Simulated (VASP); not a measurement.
# ZnNi (P4/mmm) in VASP: further runs

The runs below take ZnNi through single point, with r2SCAN.

Everything below comes from runs of VASP 6.6.1. Logs are shortened: lines on timing, memory, paths and dates and some standing lists are left out, and cuts for length are marked.

### 1 The cell of the first run

Symmetry: P4/mmm, No. 123, tetragonal system. The conventional cell has a = 2.611 Å, b = 2.611 Å, c = 3.088 Å, α = 90.00°, β = 90.00°, γ = 90.00°. Within 3.2 Å of Zn (site symmetry 4/mmm) lie 8 Ni at 2.41 Å and 6 Zn at 2.61 to 3.09 Å. Ni (site symmetry 4/mmm) has 8 Zn at 2.41 Å and 6 Ni at 2.61 to 3.09 Å within 3.2 Å.

### 2 Single point, r2SCAN

POSCAR reads:

```
ZnNi
1.0
    2.6105733942      0.0000000000      0.0000000000
    0.0000000000      2.6105733942      0.0000000000
    0.0000000000      0.0000000000      3.0879545261
Zn Ni
1 1
Direct
    0.5000000000      0.5000000000      0.5000000000
    0.0000000000      0.0000000000      0.0000000000
```

INCAR.step1 reads:

```
SYSTEM = ZnNi
PREC = Accurate
ENCUT = 520
ISMEAR = 0
SIGMA = 0.1
LREAL = .FALSE.
LASPH = .TRUE.
NELM = 100
NBANDS = 18
GGA = PE
ALGO = Normal
EDIFF = 1E-4
LWAVE = .TRUE.
LCHARG = .FALSE.
```

INCAR.step2 reads:

```
SYSTEM = ZnNi
PREC = Accurate
ENCUT = 520
EDIFF = 1E-6
ISMEAR = 0
SIGMA = 0.1
LREAL = .FALSE.
LASPH = .TRUE.
NELM = 100
ALGO = Normal
ISIF = 2
LWAVE = .FALSE.
LCHARG = .FALSE.
METAGGA = R2SCAN
LMIXTAU = .TRUE.
NBANDS = 18
ISTART = 1
```

KPOINTS reads:

```
regular mesh
0
G
  16 16 14
  0 0 0
```

Potentials or basis: VASP PAW PBE potentials, release 64 (Zn, Ni).

Command:

```bash
$ cat potpaw_PBE.64/Zn/POTCAR potpaw_PBE.64/Ni/POTCAR > POTCAR
$ cp INCAR.step1 INCAR
$ mpirun -np 1 vasp_std > vasp.out
$ cp INCAR.step2 INCAR
$ mpirun -np 1 vasp_std > vasp.out
```

OUTCAR:

```text
SYSTEM = ZnNi
   PREC = Accurate
   ENCUT = 520
   EDIFF = 1E-6
   ISMEAR = 0
   LREAL = .FALSE.
   LASPH = .TRUE.
   NELM = 100
   ISIF = 2
   METAGGA = R2SCAN
   ISTART = 1

 ion  position               nearest neighbor table
   1  0.500  0.500  0.500-   2 2.41   2 2.41   2 2.41   2 2.41   2 2.41   2 2.41   2 2.41   2 2.41

   2  0.000  0.000  0.000-   1 2.41   1 2.41   1 2.41   1 2.41   1 2.41   1 2.41   1 2.41   1 2.41

  LATTYP: Found a simple tetragonal cell.
 ALAT       =     2.6105733942
 C/A-ratio  =     1.1828644745

  Lattice vectors:

 A1 = (   2.6105733942,   0.0000000000,   0.0000000000)
 A2 = (   0.0000000000,   2.6105733942,   0.0000000000)
 A3 = (   0.0000000000,   0.0000000000,   3.0879545261)

Analysis of symmetry for initial positions (statically):
=====================================================================
 Subroutine PRICEL returns:
 Original cell was already a primitive cell.

 Routine SETGRP: Setting up the symmetry group for a
 simple tetragonal supercell.

 Subroutine GETGRP returns: Found 16 space group operations
 (whereof 16 operations were pure point group operations)
 out of a pool of 16 trial point group operations.

The static configuration has the point symmetry D_4h.

Analysis of symmetry for dynamics (positions and initial velocities):
=====================================================================
 Subroutine PRICEL returns:
 Original cell was already a primitive cell.

 Routine SETGRP: Setting up the symmetry group for a
 simple tetragonal supercell.

 Subroutine GETGRP returns: Found 16 space group operations
 (whereof 16 operations were pure point group operations)
 out of a pool of 16 trial point group operations.

The dynamic configuration has the point symmetry D_4h.

 Subroutine INISYM returns: Found 16 space group operations
 (whereof 16 operations are pure point group operations),
 and found     1 'primitive' translations

----------------------------------------------------------------------------------------

                                     Primitive cell

  volume of cell :      21.0447

  direct lattice vectors                    reciprocal lattice vectors
     2.610573394  0.000000000  0.000000000     0.383057608  0.000000000  0.000000000
     0.000000000  2.610573394  0.000000000     0.000000000  0.383057608  0.000000000
     0.000000000  0.000000000  3.087954526     0.000000000  0.000000000  0.323838966

  length of vectors
     2.610573394  2.610573394  3.087954526     0.383057608  0.383057608  0.323838966

  position of ions in fractional coordinates (direct lattice)
     0.500000000  0.500000000  0.500000000
     0.000000000  0.000000000  0.000000000
[... 79 lines left out ...]
   EDIFFG = 0.1E-04   stopping-criterion for IOM
   NSW    =      0    number of steps for IOM
   IBRION =     -1    ionic relax: 0-MD 1-quasi-New 2-CG
   NFREE  =      0    steps in history (QN), initial steepest desc. (CG)
   ISIF   =      2    stress and relaxation
   ISYM   =      2    0-nonsym 1-usesym 2-fastsym
   POTIM  = 0.5000    time-step for ionic-motion
   TEBEG  =    0.0;   TEEND  =   0.0 temperature during run
   PSTRESS=    0.0 pullay stress
   NELECT =      22.0000    total number of electrons
   NUPDOWN=      -1.0000    fix difference up-down
   EMIN   =  10.00;   EMAX   =-10.00  energy-range for DOS
   EFERMI =   0.00;   METHOD = LEGACY
   ISMEAR =     0;   SIGMA  =   0.10  broadening in eV -4-tet -1-fermi 0-gaus
   EFERMI_NEDOS =   21; number of points for ismear=-14 and -15
   IALGO  =     38    algorithm
   IMIX   =      4    mixing-type and parameters
     AMIX     =   0.40;   BMIX     =  1.00
     AMIX_MAG =   1.60;   BMIX_MAG =  1.00
  volume/ion in A,a.u.               =      10.52        71.01
  Fermi-wavevector in a.u.,A,eV,Ry     =   1.661504  3.139788 37.560199  2.760597
  Thomas-Fermi vector in A             =   2.748556
   LORBIT       =      0    0 simple, 1 ext, 2 COOP (PROOUT), +10 PAW based schemes
   METAGGA = R2SCAN    functional components
   LHFCALC =     F    Hartree Fock is set to
   AEXX    =    0.0000 exact exchange contribution
   IVDW    =     0    specifies the selected vdW correction
   LEPSILON=     F    determine dielectric tensor
   LRPA    =     F    only Hartree local field effects (RPA)
 non-spin polarized calculation
 Gauss-broadening in eV      SIGMA  =   0.10
  energy-cutoff  :      520.00
  volume of cell :       21.04
 maximum number of plane-waves:       584
 NGX is ok and might be reduce to    20
   NGX =  9   NGY =  9   NGZ = 11

 number of electron      21.9999985 magnetization

 Free energy of the ion-electron system (eV)
  ---------------------------------------------------
  ext. energy  EPLUGINS =         0.00000000
  ---------------------------------------------------
  free energy    TOTEN  =       -21.23172164 eV

  energy without entropy =      -21.22922717  energy(sigma->0) =      -21.23047441

 E-fermi :   7.4193     XC(G=0): -14.7918

 val. band max:        7.4127080540   @ k =   0.4375   0.1875   0.4286
 cond. band min:       7.4204548716   @ k =   0.3125   0.1250   0.4286
 fundamental gap:      0.0077468176
 Fermi energy:         7.4192676499

 k-point     1 :       0.0000    0.0000    0.0000
  band No.  band energies     occupation
      1      -4.1720      2.00000
      2      -1.1361      2.00000
      3      -1.0709      2.00000
      4       0.0118      2.00000
      5       0.0118      2.00000
      6       0.2416      2.00000
[... 481 lines left out ...]
      5       0.0314      2.00000
      6       1.8201      2.00000
[... 10 lines left out ...]
     17      22.2706      0.00000
     18      23.1292      0.00000

 [... further k-points ...]

------------------------ aborting loop because EDIFF is reached ----------------------------------------

  FORCE on cell =-STRESS in cart. coord.  units (eV):
  Direction    XX          YY          ZZ          XY          YZ          ZX
  --------------------------------------------------------------------------------------
  -------------------------------------------------------------------------------------
  Total        2.7879145      2.7879145      2.7684868      0.0000000     -0.0000000      0.0000000
  in kB      212.2498126    212.2498126    210.7707465      0.0000000     -0.0000000      0.0000000
  external PRESSURE =     211.7567906 kB  Pullay stress =       0.0000000 kB

 VOLUME and BASIS-vectors are now :
 -----------------------------------------------------------------------------
  energy-cutoff  :      520.00
  volume of cell :       21.04
      direct lattice vectors                 reciprocal lattice vectors
     2.610573394  0.000000000  0.000000000     0.383057608  0.000000000  0.000000000
     0.000000000  2.610573394  0.000000000     0.000000000  0.383057608  0.000000000
     0.000000000  0.000000000  3.087954526     0.000000000  0.000000000  0.323838966

 POSITION                                       TOTAL-FORCE (eV/Angst)
 -----------------------------------------------------------------------------------
      1.30529      1.30529      1.54398         0.000000      0.000000      0.000000
      0.00000      0.00000      0.00000         0.000000      0.000000      0.000000
 -----------------------------------------------------------------------------------
    total drift:                               -0.000000      0.000000      0.000000

  FREE ENERGIE OF THE ION-ELECTRON SYSTEM (eV)
  ---------------------------------------------------
  free  energy   TOTEN  =       -21.2317216428 eV

  energy  without entropy=      -21.2292271683  energy(sigma->0) =      -21.23047441
```

Run time: 4.5 min. Hardware: 1 thread of Oxide Virtual Turin-like, shared host; peak memory 0.22 GiB.

Results:

```yaml
Free_energy: -21.2317 eV
Pressure: 21.2 GPa
Band_gap_on_the_k_mesh: zero (bands 11 and 12 overlap by 7.06 eV)
```

Caveat: the cell stands under pressure; the PAW data sets were made with another functional, which shifts forces and pressure a little. Spin polarisation is off, so any magnetic state and its effect on volume and gap are missing.

### 3 Single point, r2SCAN

This run uses another cell than the first one, of 10.97 Å³/atom.

POSCAR reads:

```
ZnNi
1.0
    2.6471144099      0.0000000000      0.0000000000
    0.0000000000      2.6471144099      0.0000000000
    0.0000000000      0.0000000000      3.1322981897
Zn Ni
1 1
Direct
    0.5000000000      0.5000000000      0.5000000000
    0.0000000000      0.0000000000      0.0000000000
```

INCAR.step1 reads:

```
PREC = Accurate
ENCUT = 520
ISMEAR = 0
SIGMA = 0.1
LREAL = False
LASPH = True
NELM = 80
NBANDS = 18
GGA = PE
ALGO = Normal
EDIFF = 1E-4
LWAVE = True
LCHARG = False
```

INCAR.step2 reads:

```
PREC = Accurate
ENCUT = 520
EDIFF = 1E-7
ISMEAR = 0
SIGMA = 0.1
LREAL = False
LASPH = True
NELM = 80
ALGO = Normal
ISIF = 2
LWAVE = False
LCHARG = False
METAGGA = R2SCAN
LMIXTAU = True
NBANDS = 18
ISTART = 1
```

KPOINTS reads:

```
regular mesh
0
Gamma
  16 16 14
```

Potentials or basis: VASP PAW PBE potentials, release 64 (Zn, Ni).

Command:

```bash
$ cat potpaw_PBE.64/Zn/POTCAR potpaw_PBE.64/Ni/POTCAR > POTCAR
$ cp INCAR.step1 INCAR
$ mpirun -np 1 vasp_std > vasp.out
$ cp INCAR.step2 INCAR
$ mpirun -np 1 vasp_std > vasp.out
```

Wall time 8 min (1 thread of Oxide Virtual Turin-like, shared host); peak memory 0.22 GiB.

It converged, with:

* Free energy: -21.3215 eV
* Pressure: 11.1 GPa
* Band gap on the k mesh: zero (bands 11 and 12 overlap by 6.85 eV)

Stress tensor (GPa, compression positive):
```
11.18  0.00  0.00
 0.00 11.18  0.00
 0.00  0.00 10.91
```

Levels at points of the mesh, in eV from the Fermi level:
| k point | band 8 | band 9 | band 10 | band 11 | band 12 | band 13 | band 14 | band 15 |
| --- | --- | --- | --- | --- | --- | --- | --- | --- |
| (0.00, 0.00, 0.00) | -2.45 | -1.06 | -1.06 | -0.87 | 4.01 | 10.60 | 10.60 | 10.65 |
| (0.50, 0.00, 0.00) | -2.58 | -2.58 | -1.71 | -1.16 | 0.45 | 11.92 | 12.12 | 13.13 |
| (0.50, 0.50, 0.00) | -1.53 | -1.53 | -0.68 | -0.68 | -0.29 | 5.38 | 5.87 | 14.30 |
| (0.00, 0.00, 0.50) | -2.82 | -1.61 | -1.61 | -1.01 | -0.92 | 15.65 | 15.65 | 16.47 |
| (0.50, 0.00, 0.50) | -2.28 | -1.75 | -1.34 | -1.12 | -0.80 | 3.67 | 4.16 | 19.15 |
| (0.50, 0.50, 0.50) | -3.60 | -0.88 | -0.28 | 5.88 | 5.88 | 6.07 | 6.07 | 6.39 |

Caveat: the cell stands under pressure; the PAW data sets were made with another functional, which shifts forces and pressure a little. Spin polarisation is off, so any magnetic state and its effect on volume and gap are missing.

(Part 1 of 2 ends here.)
